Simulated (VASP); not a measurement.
SrGaSnH, 4 atoms in the cell. The typed cell holds 4 atoms: a = 4.483 Å, b = 4.483 Å, c = 5.191 Å, α = 90.00°, β = 90.00°, γ = 120.00°.  The cell isn't the ideal one: atoms moved at random, drawn with an rms of 0.05 Å.

```yaml
Program: VASP 6.6.1
Task: single point
Functional: PBE
Potentials_or_basis: VASP PAW PBE potentials, release 64 (Sn_d, Sr_sv, Ga_d, H)
Cutoff: 520 eV
k_mesh: 7 × 7 × 5
Occupations: fermi-dirac, width 0.05 eV
Spin: no spin polarisation
Further_INCAR_settings: ALGO = Normal; EDIFF = 1e-07; NBANDS = 27
```

Potentials or basis: VASP PAW PBE potentials, release 64 (Sn_d, Sr_sv, Ga_d, H).

Command:

```sh
$ cat potpaw_PBE.64/Sn_d/POTCAR potpaw_PBE.64/Sr_sv/POTCAR potpaw_PBE.64/Ga_d/POTCAR potpaw_PBE.64/H/POTCAR > POTCAR
$ mpirun -np 1 vasp_std > vasp.out
```

Hardware: 1 thread of Intel(R) Xeon(R) Platinum 8488C (Sapphire Rapids), with other jobs on the host.

Q: How long does it take, and how much memory?

A: Run time: 4.6 min on 1 thread of Intel(R) Xeon(R) Platinum 8488C (Sapphire Rapids) (shared host), peak memory 0.47 GiB. Counts: scf iterations 14, k points 123.
